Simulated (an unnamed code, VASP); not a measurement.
# VSe2 in two plane-wave programs

Wanted: the spread between two codes on one cell, functional and k mesh. The cell is taken from a series of runs on this material, whose earlier steps may have relaxed or scaled it; both programs get it as it stands.

Program: the unnamed code. Level of theory: plane waves, with VASP 6.6.1 beside it; single point at r2SCAN. Results are calculated unless marked as measured.

## Step 1: Starting point

It takes space group P-3m1 (No. 164, trigonal). The conventional cell has a = 3.485 Å, b = 3.485 Å, c = 6.435 Å, α = 90.00°, β = 90.00°, γ = 120.00°. Nearest to V lie 6 Se at 2.55 Å. Nearest to Se lie 3 V at 2.55 Å. Farther neighbours and most contacts between anions are not listed.

## Step 2: unnamed code: single point, r2SCAN

The unnamed code runs on its default PAW (the set named soft_2) files.

A single point gives forces, pressure and levels at one fixed geometry, so differences don't come from the geometry; what else differs is listed under the comparison.

input.yaml

```yaml
crystal:
  lattice:
    - [3.4847963905, 0.0, 0.0]
    - [-1.7423981952, 3.0179222011, 0.0]
    - [0.0, 0.0, 6.4347430708]
  atoms:
    - { symbol: V, position: [0.0, 0.0, 0.0], spin: 1.33 }
    - { symbol: Se, position: [0.3333333333, 0.6666666667, 0.2425331786], spin: -0.149 }
    - { symbol: Se, position: [0.6666666667, 0.3333333333, 0.7574668214], spin: -0.149 }
hamiltonian:
  xc: r2scan
  pseudopotentials: { kind: paw }
magnetization:
  spin_polarized: true
kpoints:
  mp_grid: { grid: [8, 8, 4] }
scf:
  occupations: { method: gaussian, width: 0.05 }
  n_extra_bands: 6
output:
  forces: true
  stress: true
  eigenvalues: true
  write_density: true
  write_potential: true
  elf: true
  volumetric_format: npy
```

On the command line:

```console
dft run input.yaml --threads 2 --pin off --max-ram 4608MiB --backend cpu --events-out ev --progress --plain --runs-dir out
```

Numbers of over 12 decimals in the logs are rounded to 6 here.

Log:

```text
scf.n_extra_bands = 6 over 23 filled bands (N_el = 45.0): the run solves 29 bands
Engine: dft, aarch64-unknown-linux-gnu
Pseudopotentials: kind: paw
Pseudopotential: V, paw, valence charge 13, recommended cutoff 500 eV (meta_gga), V.paw
Pseudopotential: Se, paw, valence charge 16, recommended cutoff 500 eV (meta_gga), Se.paw
Functional definition: r2SCAN
  parameter k0 = 0.174
  parameter k1 = 0.065
  parameter a1 = 4.9479
  exchange = r2scan_x(k0 = k0, k1 = k1, a1 = a1)
  correlation = r2scan_c
Crystal: 3 atoms, lattice volume = 67.673 Å³
Basis set: ecut = 500 eV, 1727 PW (Γ), exchange–correlation on 108×108×192 points (64 copies of the dense FFT grid, shifted against one another)
Bands: 29, of which v1, the nominal top of the filled ones, is band 23 counted from 1 (22 counted from 0)
Symmetry: 12 space group operations
Space group: P-3m1 (ITA 164), of the structure as read, at distance tolerance 4.1e-5 Å
Magnetic group: BNS 164.85 (UNI 1315), of the structure as read, at distance tolerance 4.1e-5 Å
k-points: 35 of 256
Non-local potential: V, projectors of the file, l = 0: 3, l = 1: 2, l = 2: 3, l = 3: 1
Non-local potential: Se, projectors of the file, l = 0: 2, l = 1: 2, l = 2: 3, l = 3: 1
PAW form: soft (Blöchl's): semilocal exchange-correlation on the pseudo side does not see the compensation charge
PAW frozen core: V, regenerated for the run's functional (the file was generated under x = pbe(κ = 0.804, μ = 0.219515), c = pbe(β = 0.066725))
PAW frozen core: Se, regenerated for the run's functional (the file was generated under x = pbe(κ = 0.804, μ = 0.219515), c = pbe(β = 0.066725))
PAW one-centre angular grid: V, 590 points (default); XC on 160 Gauss nodes
PAW one-centre angular grid: Se, 590 points (default); XC on 160 Gauss nodes
Initial density: superposition of atomic densities (chi_scale 0.1, normalization cell, long waves kept (reshape's long-wave potential 0.09 eV rms))
Starting moments: Σ|m| = 1.628 μB on 3 of 3 sites
Initial wavefunctions: pseudopotential atomic-orbital guess
Functional: x = r2scan, c = r2scan; τ floored in thin density (d = 2e-4 eV/Å³)
SCF iter   1: F=—  HF=-13875.463483 eV  |F-HF|=—  |Δ(HF+E_count)|=         —  Δρ=2.46e-2 (↑2.46e-2 ↓2.23e-2)  dr2=4.91e0  dr2_τ=1.42e-2  dr2_m=3.30e-2  M=1.060 μB ∫|m|=1.642 μB  β_m=1.00  ethr=3.10e-3  ⟨swp⟩=5.8  Hψ=7581  notcnv=0
Mixer restart at iter 1: flushing history
preconditioner: auto → Kerker (q_TF=auto, 2.549 Å⁻¹)  [metal: Δε(μ)=0.019 eV  Ē_g=8.706 eV  σ=0.050 eV  W_gap=0.21  n_scr=22 (ndim 8)  ℏωp=18.6 eV  f_vac=0.052  D(μ)=1.25/eV (n_scr^D=2)]
spin=Collinear: Kerker preconditioning applied to the charge; magnetization (m = ρ↑ − ρ↓) channel mixes plain (no charge-response kernel on spin).
SCF iter   2: F=—  HF=-13875.748171 eV  |F-HF|=—  |Δ(HF+E_count)|=   2.85e-1  Δρ=1.82e-2 (↑1.82e-2 ↓1.73e-2)  dr2=3.36e0  dr2_τ=1.24e-3  dr2_m=4.22e-3  M=1.069 μB ∫|m|=1.751 μB  β_m=1.00  ethr=3.10e-3  ⟨swp⟩=2.0  Hψ=2919  notcnv=0  defer=122  κ⁻¹=1.0e0(r=1)
SCF iter   3: F=—  HF=-13875.414980 eV  |F-HF|=—  |Δ(HF+E_count)|=   3.33e-1  Δρ=1.14e-2 (↑1.14e-2 ↓8.74e-3)  dr2=3.94e-1  dr2_τ=2.85e-3  dr2_m=2.02e-2  M=1.090 μB ∫|m|=2.012 μB  β_m=1.00  ethr=3.10e-3  ⟨swp⟩=3.0  Hψ=3116  notcnv=0  defer=122  κ⁻¹=7.9e-3(r=2)
SCF iter   4: F=—  HF=-13875.517184 eV  |F-HF|=—  |Δ(HF+E_count)|=   1.02e-1  Δρ=7.98e-3 (↑7.29e-3 ↓7.98e-3)  dr2=2.18e-1  dr2_τ=1.92e-3  dr2_m=6.14e-4  M=1.063 μB ∫|m|=1.999 μB  β_m=1.00  ethr=8.75e-4  ⟨swp⟩=2.3  Hψ=3343  notcnv=0  defer=123  κ⁻¹=5.8e-3(r=3)
SCF iter   5: F=—  HF=-13875.752574 eV  |F-HF|=—  |Δ(HF+E_count)|=         —  Δρ=5.04e-3 (↑3.64e-3 ↓5.04e-3)  dr2=8.91e-2  dr2_τ=2.33e-4  dr2_m=2.32e-3  M=1.063 μB ∫|m|=1.984 μB  β_m=1.00  ethr=4.84e-4  ⟨swp⟩=2.2  Hψ=3187  notcnv=0  defer=123
Mixer restart at iter 5: flushing history
SCF iter   6: F=—  HF=-13875.775381 eV  |F-HF|=—  |Δ(HF+E_count)|=   2.28e-2  Δρ=3.55e-3 (↑3.19e-3 ↓3.55e-3)  dr2=6.56e-2  dr2_τ=1.10e-4  dr2_m=1.71e-4  M=1.063 μB ∫|m|=1.997 μB  β_m=1.00  ethr=1.98e-4  ⟨swp⟩=2.0  Hψ=2597  notcnv=0  defer=123  κ⁻¹=1.0e0(r=1)
SCF iter   7: F=—  HF=-13875.786197 eV  |F-HF|=—  |Δ(HF+E_count)|=   1.08e-2  Δρ=1.69e-3 (↑1.69e-3 ↓1.66e-3)  dr2=1.13e-2  dr2_τ=5.70e-5  dr2_m=4.76e-4  M=1.063 μB ∫|m|=2.024 μB  β_m=1.00  ethr=1.46e-4  ⟨swp⟩=2.0  Hψ=3274  notcnv=0  defer=123  κ⁻¹=2.6e-2(r=2)
SCF iter   8: F=—  HF=-13875.780305 eV  |F-HF|=—  |Δ(HF+E_count)|=   5.89e-3  Δρ=1.50e-3 (↑1.50e-3 ↓1.34e-3)  dr2=5.21e-3  dr2_τ=6.19e-5  dr2_m=5.81e-5  M=1.063 μB ∫|m|=2.028 μB  β_m=1.00  ethr=2.51e-5  ⟨swp⟩=2.0  Hψ=3296  notcnv=0  defer=122  κ⁻¹=5.7e-3(r=3)
[...]
SCF 1 converged in 22 iterations: F = -13875.790303 eV  dr2 = 7.25e-9
  greatest PAW one-centre occupation: 1.001 electrons in one spin orbital (limit 2), on the V atom at site 0 (counted from 0), in its partial waves of l = 1
Symmetry: 4 space group operations
k-points: 78 of 256
Initial density: read from a saved state, or passed on in memory by an earlier SCF of this step, an earlier step, the calling program or the single point that the run made first
Starting moments: Σ|m| = 1.628 μB on 3 of 3 sites; this step starts from the density that it was given
Initial wavefunctions: those read from a saved state, or passed on in memory by an earlier step or the calling program
[...]
preconditioner: auto → Kerker (q_TF=auto, 2.549 Å⁻¹)  [metal: Δε(μ)=0.047 eV  Ē_g=8.774 eV  σ=0.050 eV  W_gap=0.46  n_scr=22 (ndim 8)  ℏωp=18.6 eV  f_vac=0.098  D(μ)=1.59/eV (n_scr^D=4)]
spin=Collinear: Kerker preconditioning applied to the charge; magnetization (m = ρ↑ − ρ↓) channel mixes plain (no charge-response kernel on spin).
[...]
SCF iter   4: F=—  HF=-13875.791504 eV  |F-HF|=—  |Δ(HF+E_count)|=   2.13e-6  Δρ=9.20e-6 (↑9.20e-6 ↓7.87e-6)  dr2=2.49e-7  dr2_τ=1.65e-9  dr2_m=7.03e-9  M=1.063 μB ∫|m|=2.022 μB  ethr=1.79e-8  ⟨swp⟩=1.0  Hψ=10496  notcnv=0
SCF iter   5: F=-13875.791504 eV  HF=-13875.791504 eV  |F-HF|=4.41e-9  |Δ(HF+E_count)|=   5.20e-8  Δρ=2.00e-6 (↑2.00e-6 ↓1.21e-6)  dr2=6.74e-9  dr2_τ=8.69e-11  dr2_m=5.26e-10  M=1.063 μB ∫|m|=2.022 μB  ethr=2.22e-10  ⟨swp⟩=1.0  Hψ=12662  notcnv=0
SCF iter   6: F=-13875.791504 eV  HF=-13875.791504 eV  |F-HF|=4.39e-9  |Δ(HF+E_count)|=  1.46e-11  Δρ=2.00e-6 (↑2.00e-6 ↓1.21e-6)  dr2=6.72e-9  dr2_τ=8.72e-11  dr2_m=5.27e-10  M=1.063 μB ∫|m|=2.022 μB  ethr=1.50e-11  ⟨swp⟩=1.0  Hψ=14091  notcnv=0
SCF 2 converged in 6 iterations: F = -13875.791504 eV  dr2 = 6.72e-9
iter 1 solved again at ethr=1.50e-11 eV; its pass at ethr=3.10e-3 eV (dr2=6.74e-9 eV) is discarded
SCF iter   1: F=-13875.791504 eV  HF=-13875.791504 eV  |F-HF|=4.39e-9  |Δ(HF+E_count)|=         —  Δρ=2.00e-6 (↑2.00e-6 ↓1.21e-6)  dr2=6.73e-9  dr2_τ=8.70e-11  dr2_m=5.27e-10  M=1.063 μB ∫|m|=2.022 μB  β_m=1.20  ethr=1.50e-11  ⟨swp⟩=1.0  Hψ=17075  notcnv=0
preconditioner: auto → Resta (q_TF=auto, 2.549 Å⁻¹)  ε∞=5.5  [insulator: Δε(μ)=0.051 eV  Ē_g=8.777 eV  σ=0.050 eV  W_gap=0.51  n_scr=22 (ndim 8)  ℏωp=18.6 eV  f_vac=0.097  D(μ)=1.15/eV (n_scr^D=2)  ε∞_Penn≈5.5]
spin=Collinear: Resta preconditioning applied to the charge; magnetization (m = ρ↑ − ρ↓) channel mixes plain (no charge-response kernel on spin).
SCF iter   2: F=-13875.791504 eV  HF=-13875.791504 eV  |F-HF|=1.72e-9  |Δ(HF+E_count)|=  2.46e-10  Δρ=1.26e-6 (↑1.26e-6 ↓7.49e-7)  dr2=3.15e-9  dr2_τ=3.43e-11  dr2_m=1.58e-10  M=1.063 μB ∫|m|=2.022 μB  ethr=1.50e-11  ⟨swp⟩=6.8  Hψ=20902  notcnv=0
SCF 3 converged in 2 iterations: F = -13875.791504 eV  dr2 = 3.15e-9
iter 1 solved again at ethr=7.00e-12 eV; its pass at ethr=2.22e-6 eV (dr2=3.15e-9 eV) is discarded
SCF iter   1: F=-13875.791504 eV  HF=-13875.791504 eV  |F-HF|=1.72e-9  |Δ(HF+E_count)|=         —  Δρ=1.26e-6 (↑1.26e-6 ↓7.49e-7)  dr2=3.15e-9  dr2_τ=3.43e-11  dr2_m=1.58e-10  M=1.063 μB ∫|m|=2.022 μB  ethr=7.00e-12  ⟨swp⟩=1.0  Hψ=21594  notcnv=0
spin=Collinear: Resta preconditioning applied to the charge; magnetization (m = ρ↑ − ρ↓) channel mixes plain (no charge-response kernel on spin).
SCF iter   2: F=-13875.790479 eV  HF=-13875.791066 eV  |F-HF|=5.87e-4  |Δ(HF+E_count)|=   4.37e-4  Δρ=1.24e-3 (↑1.24e-3 ↓1.00e-3)  dr2=1.59e-3  dr2_τ=4.30e-5  dr2_m=4.25e-5  M=1.064 μB ∫|m|=1.998 μB  ethr=2.22e-6  ⟨swp⟩=1.0  Hψ=20852  notcnv=0
preconditioner: auto → Kerker (q_TF=auto, 2.549 Å⁻¹)  [metal: Δε(μ)=0.027 eV  Ē_g=8.771 eV  σ=0.050 eV  W_gap=0.29  n_scr=22 (ndim 8)  ℏωp=18.6 eV  f_vac=0.098  D(μ)=1.15/eV (n_scr^D=2)]
spin=Collinear: Kerker preconditioning applied to the charge; magnetization (m = ρ↑ − ρ↓) channel mixes plain (no charge-response kernel on spin).
SCF iter   3: F=-13875.791411 eV  HF=-13875.791628 eV  |F-HF|=2.17e-4  |Δ(HF+E_count)|=   5.62e-4  Δρ=2.25e-4 (↑2.25e-4 ↓1.51e-4)  dr2=2.41e-4  dr2_τ=1.06e-6  dr2_m=3.71e-6  M=1.063 μB ∫|m|=2.002 μB  ethr=2.22e-6  ⟨swp⟩=1.0  Hψ=13452  notcnv=0
an SCF along what the orbitals of the run's state read of its open shells (or to have them read: on a GPU, or by another smearing), with 8 of the crystal's symmetry operations given up (78 k-points in place of 35), reached no lower state that the run goes on to. This is no proof of a minimum
SCF converged after 2 iterations
Magnetization: 1.0626 μB (23.0313 up, 21.9687 down)
Absolute magnetization: 2.0002 μB (∫|ρ↑−ρ↓|, with the PAW one-centre terms)
Spin contamination: 0.1999 ħ² per cell (⟨S²⟩ above its minimum at these occupations)
Per-site moments (μB) at R_I (Å): [(1.338919, 1.050339), (-0.171008, 1.050339), (-0.171008, 1.050339)]
Free energy (F): -13875.791504 eV
Harris-Foulkes:  -13875.791504 eV  (|F-HF|=1.72e-9)
Internal energy: -13875.790068 eV  (E = F + TS)
E sigma→0 (E₀):  -13875.790786 eV
Entropy (-TS):   -0.001436 eV (-0.479 meV/atom)
Fermi energy:    8.617044 eV
--- Per-component energies (eV) ---
  E_band       = -1036.644331
  E_kinetic    = 569.669625
  E_local      = -6520.302395  (includes V_loc(G=0)·N_el)
  E_nonlocal   = -1235.338227
  E_hartree    = 3155.870666
  E_xc         = -322.096433
  E_vxc        = -393.878262  (∫ρ·V_xc dr)
  E_paw        = -4971.599993  (= ΣΔE_a)
  E_vpaw       = 208.919962  (= ΣTr[D̂ρ^β])
  E_aug_tail   = -0.000242  (compensation charges beyond the density's cutoff)
  E_vtau       = 22.541509  (kinetic-family band-sum trace: ∫τ·v_τ [+ j·A + Jᵃ·Aᵃ] dr)
  E_ewald      = -4548.197746
  E_core_change = -3.795321  (= ΣΔE_core)
  E_smearing   = -0.001436  (= −TS)
  E_closure    = -0.000000  (closes the sum)
  Σ components = -13875.791504   (vs F -13875.791504, Δ=0.00e0)
--- Forces (eV/Å), atoms counted from 1 ---
  atom   1  V     -0.00000000     0.00000000     0.00000000
  atom   2  Se     0.02854246     0.01647900    -0.54841511
  atom   3  Se    -0.02854246    -0.01647900     0.54841511
  max |Σ_I F_I| component: 3.47e-18 eV/Å
--- Stress (GPa, compression-positive) ---
       -4.196478      -0.587552       0.235797
       -0.587552      -3.518032       0.136137
        0.235790       0.136133      -4.225289
  P = ⅓ Tr σ = -3.9799 GPa (-39.799 kbar)
--- Band table (eV; the first three rows and the last of 156) ---
  k-point 0 ↑: bands = [... 19 lower, 7.6162, 7.7493, 8.2410, 8.2737, 9.3952, 9.3982, 11.6517, 11.7546, ... 2 higher]
  k-point 1 ↑: bands = [... 19 lower, 7.1198, 7.6147, 7.7480, 8.6765, 9.3429, 9.3459, 11.7261, 11.8287, ... 2 higher]
  k-point 2 ↑: bands = [... 19 lower, 6.2731, 7.6132, 7.7467, 8.7501, 9.2926, 9.2959, 11.7988, 11.9014, ... 2 higher]
  k-point 77 ↓: bands = [... 19 lower, 6.2663, 6.9282, 7.4621, 9.2095, 10.5759, 10.9912, 11.9465, 12.4394, ... 2 higher]
```

It took 2.1 min on 2 threads of Arm Neoverse V2, shared host; peak memory 1.2 GiB.

The run ends at a pressure of -3.98 GPa, with forces up to 0.55 eV/Å.

[end of part 1 of 2]

[Lines on the potential files, build, host, timing and source positions are cut from VASP's logs without a mark.]

[Logs are printed without paths, hosts, clocks, repeated set-up lines and the standing remarks that a program may print on its own settings, such as how far it seeks lower states.]

[Hosts, paths, dates, database ids (printed as entryN), source tags and the programs' standing remarks are cut or masked in the printed files.]
